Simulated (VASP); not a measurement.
Set up this calculation in VASP 6.6.1, as the native input.

```
Task                   : relaxation of cell and atoms
Functional             : PBE
Potentials or basis    : VASP PAW PBE potentials, release 64 (Te, Hf_pv)
Cutoff                 : 600 eV
k mesh                 : 9 × 9 × 1
Occupations            : gaussian, width 0.03 eV
Spin                   : no spin polarisation
Further INCAR settings : ALGO = Normal; EDIFF = 1e-06; IBRION = 2; EDIFFG = -0.01; NSW = 90; ISIF = 3
```

The structure of HfTe2 lies in POSCAR:

```
HfTe2
1.0
    3.9924001500      0.0000000000      0.0000000000
   -1.9962000800      3.4575199500      0.0000000000
    0.0000000000      0.0000000000     28.5105784500
Te Hf
4 2
Direct
    0.6666666700      0.3333333400      0.3156723000
    0.3333333300      0.6666666600      0.4376696800
    0.6666666700      0.3333333400      0.5623303200
    0.3333333300      0.6666666600      0.6843277000
    0.0000000000      0.0000000000      0.3766709900
    0.0000000000      0.0000000000      0.6233290100
```

One way to write it, as run:

INCAR

```
SYSTEM = HfTe2
ALGO = Normal
EDIFF = 1E-6
EDIFFG = -0.01
ENCUT = 600
GGA = PE
IBRION = 2
ISIF = 3
ISMEAR = 0
LASPH = .True.
LATTICE_CONSTRAINTS = .TRUE. .TRUE. .FALSE.
LCHARG = .False.
LREAL = .False.
LWAVE = .False.
NELM = 80
NSW = 90
PREC = Accurate
SIGMA = 0.03
```

KPOINTS

```
k-points
0
Gamma
  9 9 1
  0 0 0
```

Potentials or basis: VASP PAW PBE potentials, release 64 (Te, Hf_pv).

Run with:

```console
$ cat potpaw_PBE.64/Te/POTCAR potpaw_PBE.64/Hf_pv/POTCAR > POTCAR
$ mpirun -np 1 vasp_std > vasp.out
```

Results of the run:

* Relaxed volume: 65.00 Å³/atom
* Relaxed cell: a = 3.974 Å, b = 3.974 Å, c = 28.511 Å, α = 90.00°, β = 90.00°, γ = 120.00°
* Space group after relaxing (to 0.05 Å): P-3m1 (No. 164)
* Energy gained by relaxing: 1.8 meV/atom
* Ionic steps: 13
* Largest force after relaxing: 0.010 eV/Å
* Band gap on the k mesh: none (metal or under the smearing width)

Caveat: without dispersion, layers of such crystals drift apart on relaxing, which shifts levels and gaps; volumes and pressures include the vacuum.

Wall time 12 min on 1 thread of Intel(R) Xeon(R) 6975P-C (Granite Rapids), on a shared host, peak memory 0.66 GiB.
